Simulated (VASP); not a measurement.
# Sn7Ir8 (a cell with a defect) in VASP: a series of runs

Runs on Sn7Ir8 (a cell with a defect). Level: PBE. Tasks: single point.

All numbers are computed with VASP 6.6.1; they aren't measurements. Logs are shortened: lines on timing, memory, paths and dates and some standing lists are left out, and cuts for length are marked.

## 1. The crystal as given

The cell holds a defect, 15 atoms: a = 7.967 Å, b = 7.967 Å, c = 5.561 Å, α = 90.00°, β = 90.00°, γ = 120.00°.

## 2. Single point, PBE

INCAR

```
PREC = Accurate
ENCUT = 520
EDIFF = 1E-6
ISMEAR = -1
SIGMA = 0.05
LREAL = Auto
LASPH = True
NELM = 60
ALGO = Fast
ISIF = 2
LWAVE = False
LCHARG = False
GGA = PE
NBANDS = 98
```

KPOINTS

```
regular mesh
0
Gamma
  2 2 3
```

POSCAR

```
Sn7Ir8
1.0
    7.9667443400      0.0000000100      0.0000000000
   -3.9833721800      6.8994007600      0.0000000000
    0.0000000000      0.0000000000      5.5607074800
Sn Ir
7 8
Direct
    0.1670039209      0.3359162743      0.2549389633
    0.3699786036      0.1987034880      0.7298776306
    0.1680101729      0.8119121056      0.2624766732
    0.3103383744      0.6758563764      0.7522683067
    0.6487239775      0.3468593979      0.2515568397
    0.8397930603      0.1461677654      0.7634604077
    0.7011789709      0.8573717050      0.2296112508
    0.0390828041      0.0015837607     -0.0111753766
    0.0175080397     -0.0067568187      0.5138272442
   -0.0237816816      0.4880694886     -0.0076999195
   -0.0274731798      0.4801025648      0.5145008994
    0.4997235504      0.0086481416      0.0027717696
    0.5166868743      0.0040057095      0.4952163029
    0.5012951865      0.5246887550     -0.0114397314
    0.5110024913      0.5410848166      0.5095851580
```

Potentials or basis: VASP PAW PBE potentials, release 64 (Sn_d, Ir).

Launch:

```
$ cat potpaw_PBE.64/Sn_d/POTCAR potpaw_PBE.64/Ir/POTCAR > POTCAR
$ mpirun -np 1 vasp_std > vasp.out
```

OUTCAR:

```text
PREC = Accurate
   ENCUT = 520
   EDIFF = 1E-6
   ISMEAR = -1
   LREAL = Auto
   LASPH = True
   NELM = 60
   ISIF = 2
   GGA = PE

 ion  position               nearest neighbor table
   1  0.167  0.336  0.255-  14 2.75  11 2.75   8 2.76   9 2.77  15 2.78  10 2.78   2 3.54   6 3.55
                             6 3.62   4 3.63   4 3.65   2 3.76
   2  0.370  0.199  0.730-  15 2.67  14 2.68  12 2.69  13 2.70   8 2.71   9 2.72   5 3.28   5 3.48
                             1 3.54   3 3.73   1 3.76
   3  0.168  0.812  0.262-   8 2.68   9 2.69  11 2.69  10 2.70  12 2.72  13 2.74   4 3.33   4 3.43
                             2 3.73
   4  0.310  0.676  0.752-  10 2.67  11 2.69  12 2.69  15 2.69  13 2.70  14 2.71   3 3.33   3 3.43
                             1 3.63   1 3.65
   5  0.649  0.347  0.252-  11 2.68  14 2.68  10 2.69  15 2.71  12 2.72  13 2.74   2 3.28   2 3.48
[... 13 lines left out ...]
  14  0.501  0.525  0.989-  15 2.67   7 2.67   5 2.68   2 2.68   4 2.71   1 2.75  15 2.90
  15  0.511  0.541  0.510-  14 2.67   2 2.67   4 2.69   7 2.69   5 2.71   1 2.78  14 2.90

  LATTYP: Found a hexagonal cell.
 ALAT       =     7.9667443400
 C/A-ratio  =     0.6979899496

  Lattice vectors:

 A1 = (   7.9667443400,   0.0000000100,   0.0000000000)
 A2 = (  -3.9833721800,   6.8994007600,   0.0000000000)
 A3 = (   0.0000000000,   0.0000000000,   5.5607074800)

Analysis of symmetry for initial positions (statically):
=====================================================================
 Subroutine PRICEL returns:
 Original cell was already a primitive cell.

 Routine SETGRP: Setting up the symmetry group for a
 hexagonal supercell.

 Subroutine GETGRP returns: Found  1 space group operations
 (whereof  1 operations were pure point group operations)
 out of a pool of 24 trial point group operations.

The static configuration has the point symmetry C_1 .

Analysis of symmetry for dynamics (positions and initial velocities):
=====================================================================
 Subroutine PRICEL returns:
 Original cell was already a primitive cell.

 Routine SETGRP: Setting up the symmetry group for a
 hexagonal supercell.

 Subroutine GETGRP returns: Found  1 space group operations
 (whereof  1 operations were pure point group operations)
 out of a pool of 24 trial point group operations.

The dynamic configuration has the point symmetry C_1 .

 Subroutine INISYM returns: Found  1 space group operations
 (whereof  1 operations are pure point group operations),
 and found     1 'primitive' translations

----------------------------------------------------------------------------------------

                                     Primitive cell

  volume of cell :     305.6485

  direct lattice vectors                    reciprocal lattice vectors
     7.966744340  0.000000010  0.000000000     0.125521789  0.072470062  0.000000000
    -3.983372180  6.899400760  0.000000000    -0.000000000  0.144940124  0.000000000
     0.000000000  0.000000000  5.560707480     0.000000000  0.000000000  0.179833232

  length of vectors
     7.966744340  7.966742419  5.560707480     0.144940089  0.144940124  0.179833232

  position of ions in fractional coordinates (direct lattice)
     0.167003921  0.335916274  0.254938963
     0.369978604  0.198703488  0.729877631
     0.168010173  0.811912106  0.262476673
     0.310338374  0.675856376  0.752268307
     0.648723977  0.346859398  0.251556840
     0.839793060  0.146167765  0.763460408
     0.701178971  0.857371705  0.229611251
     0.039082804  0.001583761  0.988824623
     0.017508040  0.993243181  0.513827244
     0.976218318  0.488069489  0.992300081
     0.972526820  0.480102565  0.514500899
     0.499723550  0.008648142  0.002771770
     0.516686874  0.004005709  0.495216303
     0.501295187  0.524688755  0.988560269
     0.511002491  0.541084817  0.509585158

  ion indices of the primitive-cell ions
   primitive index   ion index
                 1           1
                 2           2
                 3           3
                 4           4
                 5           5
                 6           6
                 7           7
                 8           8
                 9           9
                10          10
                11          11
                12          12
                13          13
                14          14
                15          15

----------------------------------------------------------------------------------------

 KPOINTS: regular mesh

Automatic generation of k-mesh.
 Grid dimensions read from file:
 generate k-points for:    2    2    3

 Generating k-lattice:

  Cartesian coordinates                     Fractional coordinates (reciprocal lattice)
     0.062760894  0.036235031  0.000000000     0.500000000 -0.000000000  0.000000000
    -0.000000000  0.072470062  0.000000000    -0.000000000  0.500000000  0.000000000
     0.000000000  0.000000000  0.059944411     0.000000000  0.000000000  0.333333333

  Length of vectors
     0.072470044  0.072470062  0.059944411

  Shift w.r.t. Gamma in fractional coordinates (k-lattice)
     0.000000000  0.000000000  0.000000000

 Subroutine IBZKPT returns following result:
 ===========================================

 Found      8 irreducible k-points:

 Following reciprocal coordinates:
            Coordinates               Weight
  0.000000  0.000000  0.000000      1.000000
  0.500000  0.000000  0.000000      1.000000
 -0.000000  0.500000  0.000000      1.000000
  0.500000  0.500000  0.000000      1.000000
  0.000000  0.000000  0.333333      2.000000
  0.500000  0.000000  0.333333      2.000000
 -0.000000  0.500000  0.333333      2.000000
  0.500000  0.500000  0.333333      2.000000
   k-points           NKPTS =      8   k-points in BZ     NKDIM =      8   number of bands    NBANDS=     98
   number of dos      NEDOS =    301   number of ions     NIONS =     15
   total plane-waves  NPLWV = 151200
   dimension x,y,z NGX =    60 NGY =   60 NGZ =   42
   dimension x,y,z NGXF=   120 NGYF=  120 NGZF=   84
   ions per type =               7   8
   NGX,Y,Z   is equivalent  to a cutoff of  12.52, 12.52, 12.56 a.u.
   NGXF,Y,Z  is equivalent  to a cutoff of  25.04, 25.04, 25.11 a.u.
 SYSTEM =  unknown system
   PREC   = accura    normal or accurate (medium, high low for compatibility)
   ISTART =      0    job   : 0-new  1-cont  2-samecut
   ICHARG =      2    charge: 1-file 2-atom 10-const
   ISPIN  =      1    spin polarized calculation?
   LNONCOLLINEAR =      F non collinear calculations
   LSORBIT =      F    spin-orbit coupling
   LASPH  =      T    aspherical Exc in radial PAW
   ENCUT  =  520.0 eV  38.22 Ry    6.18 a.u.  14.81 14.81 10.34*2*pi/ulx,y,z
   NELM   =     60;   NELMIN=  2; NELMDL= -5     # of ELM steps
   EDIFF  = 0.1E-05   stopping-criterion for ELM
   LREAL  =      T    real-space projection
   EDIFFG = 0.1E-04   stopping-criterion for IOM
   NSW    =      0    number of steps for IOM
[... 5 lines left out ...]
   TEBEG  =    0.0;   TEEND  =   0.0 temperature during run
   PSTRESS=    0.0 pullay stress
   NELECT =     170.0000    total number of electrons
   NUPDOWN=      -1.0000    fix difference up-down
   EMIN   =  10.00;   EMAX   =-10.00  energy-range for DOS
   EFERMI =   0.00;   METHOD = LEGACY
   ISMEAR =    -1;   SIGMA  =   0.05  broadening in eV -4-tet -1-fermi 0-gaus
   EFERMI_NEDOS =   21; number of points for ismear=-14 and -15
   IALGO  =     68    algorithm
   IMIX   =      4    mixing-type and parameters
     AMIX     =   0.40;   BMIX     =  1.00
     AMIX_MAG =   1.60;   BMIX_MAG =  1.00
  volume/ion in A,a.u.               =      20.38       137.51
  Fermi-wavevector in a.u.,A,eV,Ry     =   1.346326  2.544188 24.661850  1.812595
  Thomas-Fermi vector in A             =   2.474167
   LORBIT       =      0    0 simple, 1 ext, 2 COOP (PROOUT), +10 PAW based schemes
   GGA     = PE    functional components
   LHFCALC =     F    Hartree Fock is set to
   AEXX    =    0.0000 exact exchange contribution
   IVDW    =     0    specifies the selected vdW correction
   LEPSILON=     F    determine dielectric tensor
   LRPA    =     F    only Hartree local field effects (RPA)
 non-spin polarized calculation
 RMM-DIIS sequential band-by-band and
  energy-cutoff  :      520.00
  volume of cell :      305.65
 maximum number of plane-waves:      8247
 NGX is ok and might be reduce to    60
   NGX = 29   NGY = 29   NGZ = 21

 number of electron     170.0000007 magnetization

 Free energy of the ion-electron system (eV)
  ---------------------------------------------------
  ext. energy  EPLUGINS =         0.00000000
  ---------------------------------------------------
  free energy    TOTEN  =       -97.34650504 eV

  energy without entropy =      -97.25052455  energy(sigma->0) =      -97.29851479

 E-fermi :   7.7724     XC(G=0): -11.5813

 val. band max:        7.7615149961   @ k =   0.0000   0.0000   0.0000
 cond. band min:       7.7824663676   @ k =   0.0000   0.0000   0.0000
 fundamental gap:      0.0209513715
 Fermi energy:         7.7724444097

 k-point     1 :       0.0000    0.0000    0.0000
  band No.  band energies     occupation
      1     -13.2718      2.00000
      2     -13.2699      2.00000
      3     -13.2644      2.00000
      4     -13.2346      2.00000
      5     -13.2317      2.00000
      6     -13.2261      2.00000
[... 789 lines left out ...]
     96      10.9903      0.00000
     97      11.1172      0.00000
 [bands above 97 left out]

------------------------ aborting loop because EDIFF is reached ----------------------------------------

  FORCE on cell =-STRESS in cart. coord.  units (eV):
  Direction    XX          YY          ZZ          XY          YZ          ZX
  --------------------------------------------------------------------------------------
  -------------------------------------------------------------------------------------
  Total        0.3360536      0.0439781      5.1574541      0.0577848     -0.1993350     -0.1861513
  in kB        1.7615574      0.2305286     27.0348306      0.3029016     -1.0448928     -0.9757856
  external PRESSURE =       9.6756389 kB  Pullay stress =       0.0000000 kB

 VOLUME and BASIS-vectors are now :
 -----------------------------------------------------------------------------
  energy-cutoff  :      520.00
  volume of cell :      305.65
      direct lattice vectors                 reciprocal lattice vectors
     7.966744340  0.000000010  0.000000000     0.125521789  0.072470062  0.000000000
    -3.983372180  6.899400760  0.000000000    -0.000000000  0.144940124  0.000000000
     0.000000000  0.000000000  5.560707480     0.000000000  0.000000000  0.179833232

 POSITION                                       TOTAL-FORCE (eV/Angst)
 -----------------------------------------------------------------------------------
     -0.00760      2.31762      1.41764         0.014530      0.039256     -0.022241
      2.15601      1.37093      4.05864        -0.141928     -0.098322     -0.011765
     -1.89565      5.60171      1.45956        -0.002311      0.023310      0.022437
     -0.21980      4.66300      4.18314         0.038486     -0.014621      0.008768
      3.78655      2.39312      1.39883         0.032550     -0.026575      0.011466
      6.10818      1.00847      4.24538        -0.007939      0.021585      0.009181
      2.17088      5.91535      1.27680        -0.022073      0.005152      0.003928
      0.30505      0.01093      5.49856        -0.019599      0.002056      0.007226
     -3.81698      6.85278      2.85724        -0.019045      0.018116     -0.008280
      5.83312      3.36739      5.51789        -0.001268      0.037029     -0.004477
      5.83545      3.31242      2.86099         0.019578      0.020439     -0.003677
      3.94672      0.05967      0.01541        -0.006280     -0.008470     -0.003910
      4.10036      0.02764      2.75375        -0.001816     -0.000444      0.003371
      1.90366      3.62004      5.49709         0.061961     -0.006347     -0.012577
      1.91568      3.73316      2.83365         0.055152     -0.012162      0.000550
 -----------------------------------------------------------------------------------
    total drift:                               -0.013060      0.005926     -0.011356

  FREE ENERGIE OF THE ION-ELECTRON SYSTEM (eV)
  ---------------------------------------------------
  free  energy   TOTEN  =       -97.3465050370 eV

  energy  without entropy=      -97.2505245459  energy(sigma->0) =      -97.29851479
```

Wall time 5.9 min (1 thread of AMD EPYC 9R45 (Zen 5), shared host); peak memory 0.43 GiB.

What came out:

- Free energy: -97.3465 eV
- Pressure: 1.0 GPa
- Largest force: 0.173 eV/Å
- Band gap on the k mesh: none (metal or under the smearing width)

Forces on the atoms (eV/Å):
```
Sn   0.015  0.039 -0.022
Sn  -0.142 -0.098 -0.012
Sn  -0.002  0.023  0.022
Sn   0.038 -0.015  0.009
Sn   0.033 -0.027  0.011
Sn  -0.008  0.022  0.009
Sn  -0.022  0.005  0.004
Ir  -0.020  0.002  0.007
Ir  -0.019  0.018 -0.008
Ir  -0.001  0.037 -0.004
Ir   0.020  0.020 -0.004
Ir  -0.006 -0.008 -0.004
Ir  -0.002  0.000  0.003
Ir   0.062 -0.006 -0.013
Ir   0.055 -0.012  0.001
```

Caveat: the k mesh is coarse (spacing up to 0.46 Å⁻¹), so the values aren't converged.

[end of part 1 of 2]
